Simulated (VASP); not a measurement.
# K3RbI4O12 (a cell with a defect) in VASP: a series of runs, part 2 of 2

VASP 6.6.1.

### Step 3. Single point, PBE (K vacancy, charge -1, ions relaxed)

The input, INCAR:

```
SYSTEM = K3I4O12
PREC     = Accurate       ! precision mode
ENCUT    = 520            ! plane-wave cutoff, eV
EDIFF    = 1E-6           ! SCF threshold, eV
ISMEAR   = -1             ! smearing method
SIGMA    = 0.01           ! smearing width, eV
LREAL    = Auto         
LASPH    = .TRUE.         ! aspherical terms in the spheres
NELM     = 100            ! most SCF steps
ALGO     = Fast           ! electronic algorithm
ISIF     = 2              ! what is computed and relaxed
LWAVE    = .FALSE.        ! write WAVECAR
LCHARG   = .FALSE.        ! write CHGCAR
GGA      = PE             ! functional
NELECT   = 128.0        
NBANDS   = 78             ! bands
```

The input, KPOINTS:

```
regular mesh
0
G
  3 3 3
  0 0 0
```

The input, POSCAR:

```
K3I4O12
1.0
   -6.3396000000     -3.6601697666      2.6414000000
    6.3396000000     -3.6601697666      2.6414000000
    0.0000000000      7.3203395332      2.6414000000
K I O
3 4 12
Direct
    0.5004364495      0.5004364495      0.0087070568
    0.5004364495      0.0087070568      0.5004364495
    0.0087070568      0.5004364495      0.5004364495
    0.5109932564      0.5109932564      0.5109932564
    0.0034998751      0.0034998751      0.5064663519
    0.0034998751      0.5064663519      0.0034998751
    0.5064663519      0.0034998751      0.0034998751
    0.3301849875      0.5546506291      0.3301849875
    0.8254969945      0.0532552468      0.3315229434
    0.8089139279      0.5228618563      0.8089139279
    0.3315229434      0.0532552468      0.8254969945
    0.3301849875      0.3301849875      0.5546506291
    0.8089139279      0.8089139279      0.5228618563
    0.8254969945      0.3315229434      0.0532552468
    0.3315229434      0.8254969945      0.0532552468
    0.5546506291      0.3301849875      0.3301849875
    0.0532552468      0.8254969945      0.3315229434
    0.0532552468      0.3315229434      0.8254969945
    0.5228618563      0.8089139279      0.8089139279
```

Potentials or basis: VASP PAW PBE potentials, release 64 (K_sv, I, O).

The run is started by

```console
$ cat potpaw_PBE.64/K_sv/POTCAR potpaw_PBE.64/I/POTCAR potpaw_PBE.64/O/POTCAR > POTCAR
$ mpirun -np 1 vasp_std > vasp.out
```

OUTCAR:

```text
SYSTEM = K3I4O12
   PREC = Accurate
   ENCUT = 520
   EDIFF = 1E-6
   ISMEAR = -1
   LREAL = Auto
   LASPH = .TRUE.
   NELM = 100
   ISIF = 2
   GGA = PE
   NELECT = 128.0

 ion  position               nearest neighbor table
   1  0.500  0.500  0.009-
   2  0.500  0.009  0.500-
   3  0.009  0.500  0.500-
   4  0.511  0.511  0.511-   8 1.85  16 1.85  12 1.85  10 2.64  19 2.64  13 2.64
   5  0.003  0.003  0.506-  13 1.83   9 1.84  17 1.84  11 2.72  18 2.72  12 2.76
   6  0.003  0.506  0.003-  10 1.83  18 1.84  14 1.84  17 2.72  15 2.72   8 2.76
   7  0.506  0.003  0.003-  19 1.83  11 1.84  15 1.84   9 2.72  14 2.72  16 2.76
   8  0.330  0.555  0.330-   4 1.85   6 2.76
   9  0.825  0.053  0.332-   5 1.84   7 2.72
  10  0.809  0.523  0.809-   6 1.83   4 2.64
  11  0.332  0.053  0.825-   7 1.84   5 2.72
  12  0.330  0.330  0.555-   4 1.85   5 2.76
  13  0.809  0.809  0.523-   5 1.83   4 2.64
  14  0.825  0.332  0.053-   6 1.84   7 2.72
  15  0.332  0.825  0.053-   7 1.84   6 2.72
  16  0.555  0.330  0.330-   4 1.85   7 2.76
  17  0.053  0.825  0.332-   5 1.84   6 2.72
  18  0.053  0.332  0.825-   6 1.84   5 2.72
  19  0.523  0.809  0.809-   7 1.83   4 2.64

  LATTYP: Found a trigonal (rhomboedric) cell.
 ALAT       =     7.7823110218
 COS(alpha) =    -0.3272005169

  Lattice vectors:

 A1 = (  -6.3396000000,  -3.6601697666,   2.6414000000)
 A2 = (   6.3396000000,  -3.6601697666,   2.6414000000)
 A3 = (   0.0000000000,   7.3203395332,   2.6414000000)

Analysis of symmetry for initial positions (statically):
=====================================================================
 Subroutine PRICEL returns:
 Original cell was already a primitive cell.

 Routine SETGRP: Setting up the symmetry group for a
 trigonal (rhombohedral) supercell.

 Subroutine GETGRP returns: Found  6 space group operations
 (whereof  6 operations were pure point group operations)
 out of a pool of 12 trial point group operations.

The static configuration has the point symmetry C_3v.

Analysis of symmetry for dynamics (positions and initial velocities):
=====================================================================
 Subroutine PRICEL returns:
 Original cell was already a primitive cell.

 Routine SETGRP: Setting up the symmetry group for a
 trigonal (rhombohedral) supercell.

 Subroutine GETGRP returns: Found  6 space group operations
 (whereof  6 operations were pure point group operations)
 out of a pool of 12 trial point group operations.

The dynamic configuration has the point symmetry C_3v.

 Subroutine INISYM returns: Found  6 space group operations
 (whereof  6 operations are pure point group operations),
 and found     1 'primitive' translations

----------------------------------------------------------------------------------------

                                     Primitive cell

  volume of cell :     367.7465

  direct lattice vectors                    reciprocal lattice vectors
    -6.339600000 -3.660169767  2.641400000    -0.078869329 -0.045535228  0.126195704
     6.339600000 -3.660169767  2.641400000     0.078869329 -0.045535228  0.126195704
     0.000000000  7.320339533  2.641400000     0.000000000  0.091070457  0.126195704

[... 76 lines left out ...]
  0.333333  0.333333  0.000000      6.000000
 -0.333333  0.333333  0.000000      6.000000
  0.333333  0.333333  0.333333      2.000000
 -0.333333  0.333333  0.333333      6.000000
   k-points           NKPTS =      6   k-points in BZ     NKDIM =      6   number of bands    NBANDS=     78
   number of dos      NEDOS =    301   number of ions     NIONS =     19
   total plane-waves  NPLWV = 216000
   dimension x,y,z NGX =    60 NGY =   60 NGZ =   60
   dimension x,y,z NGXF=   120 NGYF=  120 NGZF=  120
   ions per type =               3   4  12
   NGX,Y,Z   is equivalent  to a cutoff of  12.82, 12.82, 12.82 a.u.
   NGXF,Y,Z  is equivalent  to a cutoff of  25.63, 25.63, 25.63 a.u.
 SYSTEM =  K3I4O12
   PREC   = accura    normal or accurate (medium, high low for compatibility)
   ISTART =      0    job   : 0-new  1-cont  2-samecut
   ICHARG =      2    charge: 1-file 2-atom 10-const
   ISPIN  =      1    spin polarized calculation?
   LNONCOLLINEAR =      F non collinear calculations
   LSORBIT =      F    spin-orbit coupling
   LASPH  =      T    aspherical Exc in radial PAW
   ENCUT  =  520.0 eV  38.22 Ry    6.18 a.u.  14.47 14.47 14.47*2*pi/ulx,y,z
   NELM   =    100;   NELMIN=  2; NELMDL= -5     # of ELM steps
   EDIFF  = 0.1E-05   stopping-criterion for ELM
   LREAL  =      T    real-space projection
   EDIFFG = 0.1E-04   stopping-criterion for IOM
   NSW    =      0    number of steps for IOM
   IBRION =     -1    ionic relax: 0-MD 1-quasi-New 2-CG
   NFREE  =      0    steps in history (QN), initial steepest desc. (CG)
   ISIF   =      2    stress and relaxation
   ISYM   =      2    0-nonsym 1-usesym 2-fastsym
   POTIM  = 0.5000    time-step for ionic-motion
   TEBEG  =    0.0;   TEEND  =   0.0 temperature during run
   PSTRESS=    0.0 pullay stress
   NELECT =     128.0000    total number of electrons
   NUPDOWN=      -1.0000    fix difference up-down
   EMIN   =  10.00;   EMAX   =-10.00  energy-range for DOS
   EFERMI =   0.00;   METHOD = LEGACY
   ISMEAR =    -1;   SIGMA  =   0.01  broadening in eV -4-tet -1-fermi 0-gaus
   EFERMI_NEDOS =   21; number of points for ismear=-14 and -15
   IALGO  =     68    algorithm
   IMIX   =      4    mixing-type and parameters
     AMIX     =   0.40;   BMIX     =  1.00
     AMIX_MAG =   1.60;   BMIX_MAG =  1.00
  volume/ion in A,a.u.               =      19.36       130.61
  Fermi-wavevector in a.u.,A,eV,Ry     =   1.151583  2.176177 18.043282  1.326144
  Thomas-Fermi vector in A             =   2.288240
   LORBIT       =      0    0 simple, 1 ext, 2 COOP (PROOUT), +10 PAW based schemes
   GGA     = PE    functional components
   LHFCALC =     F    Hartree Fock is set to
   AEXX    =    0.0000 exact exchange contribution
   IVDW    =     0    specifies the selected vdW correction
   LEPSILON=     F    determine dielectric tensor
   LRPA    =     F    only Hartree local field effects (RPA)
 non-spin polarized calculation
 RMM-DIIS sequential band-by-band and
  energy-cutoff  :      520.00
  volume of cell :      367.75
 maximum number of plane-waves:      9945
 NGX is ok and might be reduce to    60
   NGX = 29   NGY = 29   NGZ = 29

 number of electron     127.9999995 magnetization

 Free energy of the ion-electron system (eV)
  ---------------------------------------------------
  ext. energy  EPLUGINS =         0.00000000
  ---------------------------------------------------
  free energy    TOTEN  =       -82.22283017 eV

  energy without entropy =      -82.22283017  energy(sigma->0) =      -82.22283017

 E-fermi :   1.2596     XC(G=0):  -8.5025

 val. band max:        0.9543152818   @ k =  -0.3333   0.3333   0.3333
 cond. band min:       3.8810493440   @ k =  -0.3333   0.3333   0.3333
 fundamental gap:      2.9267340622
 Fermi energy:         1.2595915023

 k-point     1 :       0.0000    0.0000    0.0000
  band No.  band energies     occupation
      1     -27.2977      2.00000
      2     -27.2929      2.00000
      3     -27.2929      2.00000
      4     -18.9190      2.00000
      5     -18.6022      2.00000
      6     -18.6022      2.00000
[... 463 lines left out ...]
     75       7.3879      0.00000
     76       7.5541      0.00000
 [bands above 76 left out]

------------------------ aborting loop because EDIFF is reached ----------------------------------------

  FORCE on cell =-STRESS in cart. coord.  units (eV):
  Direction    XX          YY          ZZ          XY          YZ          ZX
  --------------------------------------------------------------------------------------
  -------------------------------------------------------------------------------------
  Total        6.5468578      6.5468578      8.4999761      0.0000000      0.0000000      0.0000000
  in kB       28.5229854     28.5229854     37.0322223      0.0000000      0.0000000      0.0000000
  external PRESSURE =      31.3593977 kB  Pullay stress =       0.0000000 kB

 VOLUME and BASIS-vectors are now :
 -----------------------------------------------------------------------------
  energy-cutoff  :      520.00
  volume of cell :      367.75
      direct lattice vectors                 reciprocal lattice vectors
    -6.339600000 -3.660169767  2.641400000    -0.078869329 -0.045535228  0.126195704
     6.339600000 -3.660169767  2.641400000     0.078869329 -0.045535228  0.126195704
     0.000000000  7.320339533  2.641400000     0.000000000  0.091070457  0.126195704

 POSITION                                       TOTAL-FORCE (eV/Angst)
 -----------------------------------------------------------------------------------
      0.00000     -3.59963      2.66670        -0.000000      0.001765      0.003153
     -3.11737      1.79981      2.66670         0.001529     -0.000883      0.003153
      3.11737      1.79981      2.66670        -0.001529     -0.000883      0.003153
      0.00000      0.00000      4.04921        -0.000000      0.000000      0.020252
      0.00000      3.68189      1.35627        -0.000000     -0.005285     -0.004739
      3.18861     -1.84094      1.35627        -0.004577      0.002643     -0.004739
[... 11 lines left out ...]
      1.76411      4.63456      3.19682         0.036202      0.017603      0.000703
      1.81346      1.04700      5.65442         0.025868      0.014935     -0.004910
 -----------------------------------------------------------------------------------
    total drift:                                0.000000     -0.000000      0.013325

  FREE ENERGIE OF THE ION-ELECTRON SYSTEM (eV)
  ---------------------------------------------------
  free  energy   TOTEN  =       -82.2228301666 eV

  energy  without entropy=      -82.2228301666  energy(sigma->0) =      -82.22283017
```

Wall time 5.4 min (1 thread of Intel Xeon 6975P-C (Granite Rapids), shared host); peak memory 0.53 GiB.

Results:

* Free energy: -82.2228 eV
* Largest force: 0.044 eV/Å
* Band gap on the k mesh: 2.93 eV, direct

Forces on the atoms (eV/Å):
```
K    0.000  0.002  0.003
K    0.002 -0.001  0.003
K   -0.002 -0.001  0.003
I    0.000  0.000  0.020
I    0.000 -0.005 -0.005
I   -0.005  0.003 -0.005
I    0.005  0.003 -0.005
O   -0.038  0.022 -0.002
O   -0.033  0.023  0.001
O   -0.026  0.015 -0.005
O   -0.036  0.018  0.001
O    0.000 -0.044 -0.002
O    0.000 -0.030 -0.005
O    0.003 -0.040  0.001
O   -0.003 -0.040  0.001
O    0.038  0.022 -0.002
O    0.033  0.023  0.001
O    0.036  0.018  0.001
O    0.026  0.015 -0.005
```

Levels at points of the mesh, in eV from the valence-band top:
```
           k point  band 61  band 62  band 63  band 64  band 65  band 66  band 67  band 68
(0.00, 0.00, 0.00)    -0.53    -0.34    -0.34    -0.31     3.39     3.39     3.41     3.96
```

Caveat: the cell carries a net charge on a neutralising background, which shifts energy and pressure; the cell is charged against a uniform background, so pressure and absolute levels hang on convention; spin-orbit coupling is left out, which moves the levels of the heavy elements.
